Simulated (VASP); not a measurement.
# TlReCl3 under several levels and settings, part 2 of 2

Aim: see what TlReCl3 gives as the level of theory, the job and the settings change. The cell is invented: it takes the structure of a Materials Project entry for CsPdCl3 (space group 221 there), with some of its atoms replaced by other elements, volume scaled by an estimate. It may not be a known or stable phase. Left out of this account: 1 further run (core levels: it ended without a result to show).

VASP 6.6.1, plane waves and PAW; the level of theory is named at each step.

So far, pressure (GPa): step 2 (relaxation of the start cell) 0.00567; step 3 (second relaxation) 0.0263.

## (5) Full relaxation (PW91, through ASE)

This step: PW91, spin-polarised from a ferromagnetic start; plane waves and PAW (Tl_d, Re, Cl); invented cell (VASP 6.6.1).

Properties are meant for the cell that this level of theory prefers, so cell and atoms are relaxed first (ISIF = 3) until forces and stress are small; EDIFFG sets the threshold. PW91 is the forerunner of PBE and gives much the same.

File run.py:

```python
import numpy as np
from ase.calculators.vasp import Vasp
from ase import Atoms

atoms = Atoms(['Tl', 'Re', 'Cl', 'Cl', 'Cl'],
              cell=[[4.90541439, 0.0, 0.0], [0.0, 4.90541439, 0.0], [0.0, 0.0, 4.90541439]],
              scaled_positions=[[0.5, 0.5, 0.5], [0.0, 0.0, 0.0], [0.0, 0.0, 0.5], [0.5, 0.0, 0.0], [0.0, 0.5, 0.0]],
              pbc=True)

calc = Vasp(
    pp='PBE',
    prec='Accurate',
    encut=400,
    ediff=1e-06,
    nelm=100,
    ismear=-1,
    sigma=0.1,
    lreal=False,
    algo='Normal',
    gga='91',
    lnoncollinear=True,
    nbands=52,
    gga_compat=False,
    lasph=True,
    isym=-1,
    lmaxmix=4,
    lorbit=11,
    lwave=False,
    lcharg=False,
    kpar=2,
    ibrion=2,
    nsw=60,
    isif=3,
    ediffg=-0.01,
    pp_version='64',
    setups={'Tl': '_d', 'Re': '', 'Cl': ''},
    kpts=(4, 4, 4),
    gamma=True,
    txt='vasp.out',
    custom={'MAGMOM': '0 0 0 0.577 0.577 0.577 0 0 0 0 0 0 0 0 0'},
)
atoms.calc = calc

print("energy (eV):", round(atoms.get_potential_energy(), 6))
print("Fermi level (eV):", round(calc.get_fermi_level(), 4))
print("forces (eV/A):")
print(np.round(atoms.get_forces(), 4))
print("stress (GPa, Voigt, tension positive):", np.round(atoms.get_stress() * 160.21766, 3))
print("cell (A, degrees):", np.round(atoms.cell.cellpar(), 4))
print("volume (A^3):", round(atoms.get_volume(), 4))
print("positions:")
print(np.round(atoms.get_scaled_positions(), 5))
```

PAW data sets: Tl_d, Re and Cl (PBE family, release 64).

Started as:

```
> export ASE_VASP_COMMAND="mpirun -np 2 vasp_ncl"
> python run.py
```

What it wrote:

```text
energy (eV): -20.814869
Fermi level (eV): 5.156
forces (eV/A):
[[ 0.  0.  0.]
 [-0.  0.  0.]
 [ 0. -0. -0.]
 [-0. -0. -0.]
 [ 0. -0.  0.]]
stress (GPa, Voigt, tension positive): [-1.346 -1.346 -1.346  0.     0.     0.   ]
cell (A, degrees): [ 4.9054  4.9054  4.9054 90.     90.     90.    ]
volume (A^3): 118.0394
positions:
[[0.5 0.5 0.5]
 [0.  0.  0. ]
 [0.  0.  0.5]
 [0.5 0.  0. ]
 [0.  0.5 0. ]]
```

The job ended after 11 min (2 MPI ranks of AMD EPYC 7R43, shared host; peak memory 1.1 GiB).

ASE turned this into the INCAR:

```
ENCUT = 400.000000
SIGMA = 0.100000
EDIFF = 1.00e-06
EDIFFG = -1.00e-02
ALGO = Normal
GGA = 91
PREC = Accurate
IBRION = 2
ISIF = 3
ISMEAR = -1
ISYM = -1
KPAR = 2
LMAXMIX = 4
LORBIT = 11
NBANDS = 52
NELM = 100
NSW = 60
LASPH = .TRUE.
LCHARG = .FALSE.
LWAVE = .FALSE.
LNONCOLLINEAR = .TRUE.
GGA_COMPAT = .FALSE.
LREAL = .FALSE.
MAGMOM = 0 0 0 0.577 0.577 0.577 0 0 0 0 0 0 0 0 0  # <Custom ASE key>
```

The KPOINTS that ASE wrote:

```
KPOINTS created by Atomic Simulation Environment
0
Gamma
4 4 4
0 0 0
```

vasp.out:

```text
[banner, memory and clock lines left out]
running    2 mpi-ranks, on    1 nodes
[...]
|                                                                             |
|               ----> ADVICE to this user running VASP <----                  |
|                                                                             |
|     You enforced a specific xc type in the INCAR file but a different       |
|     [... a line on the potential file left out ...]
|     I HOPE YOU KNOW WHAT YOU ARE DOING!                                     |
|                                                                             |

 LDA part: xc-table for (Slater(with rela. corr.)+CA(PZ))
 , standard interpolation
 POSCAR, INCAR and KPOINTS ok, starting setup
[...]
entering main loop
       N       E                     dE             d eps       ncg     rms          rms(c)
DAV:   1     0.230341044548E+03    0.23034E+03   -0.17110E+04 12080   0.127E+03
DAV:   2    -0.179333623418E+01   -0.23213E+03   -0.22099E+03 12536   0.409E+02
DAV:   3    -0.209918980102E+02   -0.19199E+02   -0.18687E+02 11920   0.983E+01
DAV:   4    -0.215414030706E+02   -0.54951E+00   -0.53378E+00 11224   0.277E+01
[...]
DAV:  22    -0.208636465509E+02    0.15442E-05   -0.41826E-05  8228   0.435E-02    0.679E-03
DAV:  23    -0.208636462067E+02    0.34419E-06   -0.16405E-05  8984   0.310E-02    0.480E-03
DAV:  24    -0.208636460030E+02    0.20377E-06   -0.10131E-05  8736   0.236E-02    0.314E-03
 hard stop encountered!  aborting job ...
|                                                                             |
|           W    W    AA    RRRRR   N    N  II  N    N   GGGG   !!!           |
|           W    W   A  A   R    R  NN   N  II  NN   N  G    G  !!!           |
|           W    W  A    A  R    R  N N  N  II  N N  N  G       !!!           |
|           W WW W  AAAAAA  RRRRR   N  N N  II  N  N N  G  GGG   !            |
|           WW  WW  A    A  R   R   N   NN  II  N   NN  G    G                |
|           W    W  A    A  R    R  N    N  II  N    N   GGGG   !!!           |
|                                                                             |
|     The electronic self-consistency was not achieved in the given           |
|     number of steps (NELM). The forces and other quantities evaluated       |
|     might not be reliable so examine the results carefully. If you find     |
|     spurious results, we suggest increasing NELM, if you were close to      |
|     convergence or switching to a different ALGO or adjusting the           |
|     density mixing parameters otherwise.                                    |
|                                                                             |

 soft stop encountered!  aborting job ...
   1 F= -.20863646E+02 E0= -.20814869E+02  d E =-.975544E-01  mag=     1.2667     1.2675     1.2665
 deleting file STOPCAR
```

The run was stopped at its time limit, by a STOPCAR file.

More ranks or a longer limit would be the way on.

## (6) Self-consistent run (BLYP, cell expanded, through ASE)

This step: BLYP, spin-polarised from a ferromagnetic start (one magnetic atom a cell); plane waves and PAW (Tl_d_GW, Re_sv_GW, Cl_GW); invented cell (VASP 6.6.1).

A single point gives energy, forces and stress at these settings. BLYP comes from molecular chemistry and underbinds dense solids.

File run.py:

```python
import numpy as np
from ase.calculators.vasp import Vasp
from ase import Atoms
from ase.dft.bandgap import bandgap

atoms = Atoms(['Tl', 'Re', 'Cl', 'Cl', 'Cl'],
              cell=[[5.28419746, 0.0, 0.0], [0.0, 5.28419746, 0.0], [0.0, 0.0, 5.28419746]],
              scaled_positions=[[0.5, 0.5, 0.5], [0.0, 0.0, 0.0], [0.0, 0.0, 0.5], [0.5, 0.0, 0.0], [0.0, 0.5, 0.0]],
              pbc=True)

calc = Vasp(
    xc='blyp',
    pp='PBE',
    prec='Accurate',
    encut=420,
    ediff=1e-06,
    nelm=100,
    ismear=-1,
    sigma=0.02,
    lreal=False,
    algo='Normal',
    ispin=2,
    lmaxmix=4,
    lorbit=11,
    lwave=False,
    lcharg=False,
    kpar=2,
    isif=2,
    pp_version='64',
    setups={'Tl': '_d_GW', 'Re': '_sv_GW', 'Cl': '_GW'},
    kpts=(4, 4, 4),
    gamma=True,
    txt='vasp.out',
    magmom=[0.0, 1.0, 0.0, 0.0, 0.0],
)
atoms.calc = calc

print("energy (eV):", round(atoms.get_potential_energy(), 6))
print("Fermi level (eV):", round(calc.get_fermi_level(), 4))
print("forces (eV/A):")
print(np.round(atoms.get_forces(), 4))
print("stress (GPa, Voigt, tension positive):", np.round(atoms.get_stress() * 160.21766, 3))
print("magnetic moment (muB):", round(atoms.get_magnetic_moment(), 3))
gap, p1, p2 = bandgap(calc, direct=False)
print("gap on the mesh (eV):", round(gap, 4))
```

The projector-augmented-wave data sets are Tl_d_GW, Re_sv_GW and Cl_GW (PBE family, release 64).

Started as:

```
> export ASE_VASP_COMMAND="mpirun -np 2 vasp_std"
> python run.py
```

What it wrote:

```text
energy (eV): -19.938963
Fermi level (eV): 3.4382
forces (eV/A):
[[0. 0. 0.]
 [0. 0. 0.]
 [0. 0. 0.]
 [0. 0. 0.]
 [0. 0. 0.]]
stress (GPa, Voigt, tension positive): [ 3.895  3.895  3.895 -0.    -0.    -0.   ]
magnetic moment (muB): 2.499
gap on the mesh (eV): 0.0
```

Run time: 75 s. Hardware: 2 MPI ranks; peak memory 0.5 GiB; 2.5 min of CPU time.

ASE turned this into the INCAR:

```
AGGAC = 1.000000
AGGAX = 1.000000
ALDAC = 0.000000
ENCUT = 420.000000
SIGMA = 0.020000
ALDAX = 1.000000
EDIFF = 1.00e-06
ALGO = Normal
GGA = B5
PREC = Accurate
ISIF = 2
ISMEAR = -1
ISPIN = 2
KPAR = 2
LMAXMIX = 4
LORBIT = 11
NELM = 100
MAGMOM = 1*0.0000 1*1.0000 3*0.0000
LCHARG = .FALSE.
LWAVE = .FALSE.
LREAL = .FALSE.
```

The KPOINTS that ASE wrote:

```
KPOINTS created by Atomic Simulation Environment
0
Gamma
4 4 4
0 0 0
```

VASP's own log, vasp.out:

```text
[banner, memory and clock lines left out]
running    2 mpi-ranks, on    1 nodes
 distrk:  each k-point on    1 cores,    2 groups
 distr:  one band on    1 cores,    1 groups

 POSCAR found type information on POSCAR TlReCl
 POSCAR found :  3 types and       5 ions
 [... a notice as in an earlier step ...]

 LDA part: xc-table for (Slater(with rela. corr.)+VWN5), standard interpolation
 POSCAR, INCAR and KPOINTS ok, starting setup
 FFT: planning ... GRIDC
 FFT: planning ... GRID_SOFT
 FFT: planning ... GRID
 WAVECAR not read
 entering main loop
       N       E                     dE             d eps       ncg     rms          rms(c)
DAV:   1     0.409474028847E+03    0.40947E+03   -0.24643E+04  1854   0.141E+03
DAV:   2     0.907005178075E+01   -0.40040E+03   -0.38998E+03  1958   0.431E+02
DAV:   3    -0.210562941028E+02   -0.30126E+02   -0.29341E+02  1913   0.110E+02
DAV:   4    -0.222831955504E+02   -0.12269E+01   -0.11320E+01  1612   0.169E+01
DAV:   5    -0.224530549856E+02   -0.16986E+00   -0.16725E+00  2080   0.679E+00    0.148E+02
DAV:   6    -0.199443551804E+02    0.25087E+01   -0.21298E+01  1451   0.164E+01    0.107E+02
DAV:   7    -0.198293182860E+02    0.11504E+00   -0.39091E+00  1542   0.109E+01    0.488E+01
DAV:   8    -0.199400560284E+02   -0.11074E+00   -0.72795E-01  1479   0.403E+00    0.181E+01
DAV:   9    -0.199408767993E+02   -0.82077E-03   -0.20809E-01  1664   0.216E+00    0.338E+00
DAV:  10    -0.199425100841E+02   -0.16333E-02   -0.14562E-02  1508   0.771E-01    0.204E+00
DAV:  11    -0.199424363178E+02    0.73766E-04   -0.28160E-03  1595   0.435E-01    0.138E+00
DAV:  12    -0.199425480806E+02   -0.11176E-03   -0.14591E-03  1716   0.236E-01    0.682E-01
DAV:  13    -0.199426051939E+02   -0.57113E-04   -0.27298E-04  1587   0.772E-02    0.121E-01
DAV:  14    -0.199426377359E+02   -0.32542E-04   -0.33810E-05  1571   0.354E-02    0.919E-02
DAV:  15    -0.199426740090E+02   -0.36273E-04   -0.57423E-05  1471   0.452E-02    0.110E-01
DAV:  16    -0.199427060906E+02   -0.32082E-04   -0.15916E-04  1458   0.720E-02    0.111E-01
DAV:  17    -0.199427361128E+02   -0.30022E-04   -0.91182E-05  1624   0.566E-02    0.144E-01
DAV:  18    -0.199427585841E+02   -0.22471E-04   -0.67616E-05  1488   0.468E-02    0.528E-02
DAV:  19    -0.199427747996E+02   -0.16215E-04   -0.83122E-05  1461   0.505E-02    0.172E-02
DAV:  20    -0.199427839517E+02   -0.91520E-05   -0.46630E-05  1555   0.370E-02    0.977E-03
DAV:  21    -0.199427890751E+02   -0.51235E-05   -0.33268E-06  1255   0.131E-02    0.201E-02
DAV:  22    -0.199427895035E+02   -0.42839E-06   -0.15646E-06  1063   0.814E-03
   1 F= -.19942790E+02 E0= -.19938963E+02  d E =-.765292E-02  mag=     2.4995
```

Parts of OUTCAR (step 6):

```text
   k-points           NKPTS =     10   k-points in BZ     NKDIM =     10   number of bands    NBANDS=     31

   ENCUT  =  420.0 eV  30.87 Ry    5.56 a.u.   8.83  8.83  8.83*2*pi/ulx,y,z

   NELECT =      51.0000    total number of electrons

 E-fermi :   3.4382

 spin component 1
 k-point     1 :       0.0000    0.0000    0.0000
  band No.  band energies     occupation
    ...
     25       1.4858      1.00000
     26       1.4858      1.00000
     27       2.3231      1.00000
     28       2.3231      1.00000
     29       3.3554      0.98435
     30       6.2282      0.00000
     31       6.2282      0.00000

 k-point     2 :       0.2500    0.0000    0.0000
  band No.  band energies     occupation
    ...
     24       1.4917      1.00000
     25       1.9686      1.00000
     26       1.9686      1.00000
     27       2.3245      1.00000
     28       2.7234      1.00000
     29       4.7387      0.00000
     30       5.2071      0.00000
     31       5.9412      0.00000

  Total       -3.5869317     -3.5869317     -3.5869317      0.0000000     -0.0000000      0.0000000
  in kB      -38.9490232    -38.9490232    -38.9490232      0.0000000     -0.0000000      0.0000000
  external PRESSURE =     -38.9490232 kB  Pullay stress =       0.0000000 kB

 POSITION                                       TOTAL-FORCE (eV/Angst)
 -----------------------------------------------------------------------------------
      2.64210      2.64210      2.64210         0.000000      0.000000      0.000000
      0.00000      0.00000      0.00000         0.000000      0.000000      0.000000
      0.00000      0.00000      2.64210         0.000000      0.000000      0.000000
      2.64210      0.00000      0.00000         0.000000      0.000000      0.000000
      0.00000      2.64210      0.00000         0.000000      0.000000      0.000000
 -----------------------------------------------------------------------------------
    total drift:                                0.000000      0.000000      0.000000

  FREE ENERGIE OF THE ION-ELECTRON SYSTEM (eV)
  ---------------------------------------------------
  free  energy   TOTEN  =       -19.9427895035 eV

  energy  without entropy=      -19.9351365837  energy(sigma->0) =      -19.93896304

 magnetization (x)
# of ion       s       p       d       f       tot
--------------------------------------------------
    1        0.001   0.001   0.000  -0.000   0.002
    2        0.218   0.006   1.863   0.000   2.088
    3        0.012   0.020   0.009   0.000   0.041
    4        0.012   0.020   0.009   0.000   0.041
    5        0.012   0.020   0.009   0.000   0.041
--------------------------------------------------
tot          0.253   0.069   1.890   0.000   2.213

[... 1 part as in an earlier step ...]

[... 19 further parts left out ...]
```

The cell holds one magnetic atom, so no antiferromagnetic order fits into it. The PAW data sets were made with PBE, which is usual practice but a small mismatch for other functionals.

This step gave:

```yaml
scf_cycles: 22
electrons: 51
bands: 31
free_energy_toten: -19.94 eV
energy_at_zero_smearing: -19.94 eV
fermi_energy: 3.438 eV
pressure: -3.895 GPa
moment_of_the_cell_from_the_last_line_of_the_log: 2.499 μB
```

Spin moment in the PAW sphere by atom:

| atom | spin moment in the PAW sphere (μB) |
| --- | --- |
| Tl1 | 0.00 |
| Re2 | 2.09 |
| Cl3 | 0.04 |
| Cl4 | 0.04 |
| Cl5 | 0.04 |

The pressure is -3.89 GPa and the largest force 0.000 eV/Å, so the cell is not at a minimum at these settings.

## (7) Summary of results

| Quantity | Value |
| --- | --- |
| relaxed volume (PBE, 5×5×5 mesh) | 23.61 Å³/atom |
| relaxed conventional cell a, b, c (PBE, 5×5×5 mesh) | 4.905, 4.905, 4.905 Å |
| space group after relaxing, within 0.02 Å (held by the run) (PBE, 5×5×5 mesh) | Pm-3m (No. 221) |
| pressure (PBE, 5×5×5 mesh) | 0.0263 GPa |
| pressure (BLYP, 4×4×4 mesh, cell expanded, ferromagnetic start) | -3.89 GPa |
| moment of the cell (BLYP, 4×4×4 mesh, cell expanded, ferromagnetic start) | 2.50 μB |
| largest site moment (BLYP, 4×4×4 mesh, cell expanded, ferromagnetic start) | 2.09 μB on Re2 |

Total energies from different functionals or data sets have different zeros and can't be compared. Relaxation of the start cell: The cell grew by 3.7 % in volume. Self-consistent run (BLYP, cell expanded, through ASE): Of the spin moment in the PAW sphere by atom, the largest in size is 2.09 μB, on Re2. Spin-orbit coupling is left out, and with elements this heavy it would split and shift bands near the Fermi level. The k-sampling is coarse for a metal, so the Fermi level, moments, pressures and the shape of the cell carry errors. Only the typed magnetic starts were tried, so the magnetic ground state may differ and with it the other results. With an odd electron count and no spin the cell is a metal by construction. No search among competing phases was made. All values are for a static lattice at zero temperature.

[Lines on the potential files, build, host, timing and source positions are cut from VASP's logs without a mark.]

[Logs are printed without paths, hosts, clocks, repeated set-up lines and the standing remarks that a program may print on its own settings, such as how far it seeks lower states.]

[Hosts, paths, dates, database ids (printed as entryN), source tags and the programs' standing remarks are cut or masked in the printed files.]

[A measured line is paired with the nearest computed mode of its activity, which favours agreement.]

[In band tables of VASP the shares of atoms and orbitals are scaled to a sum of 1 inside the atoms' spheres.]
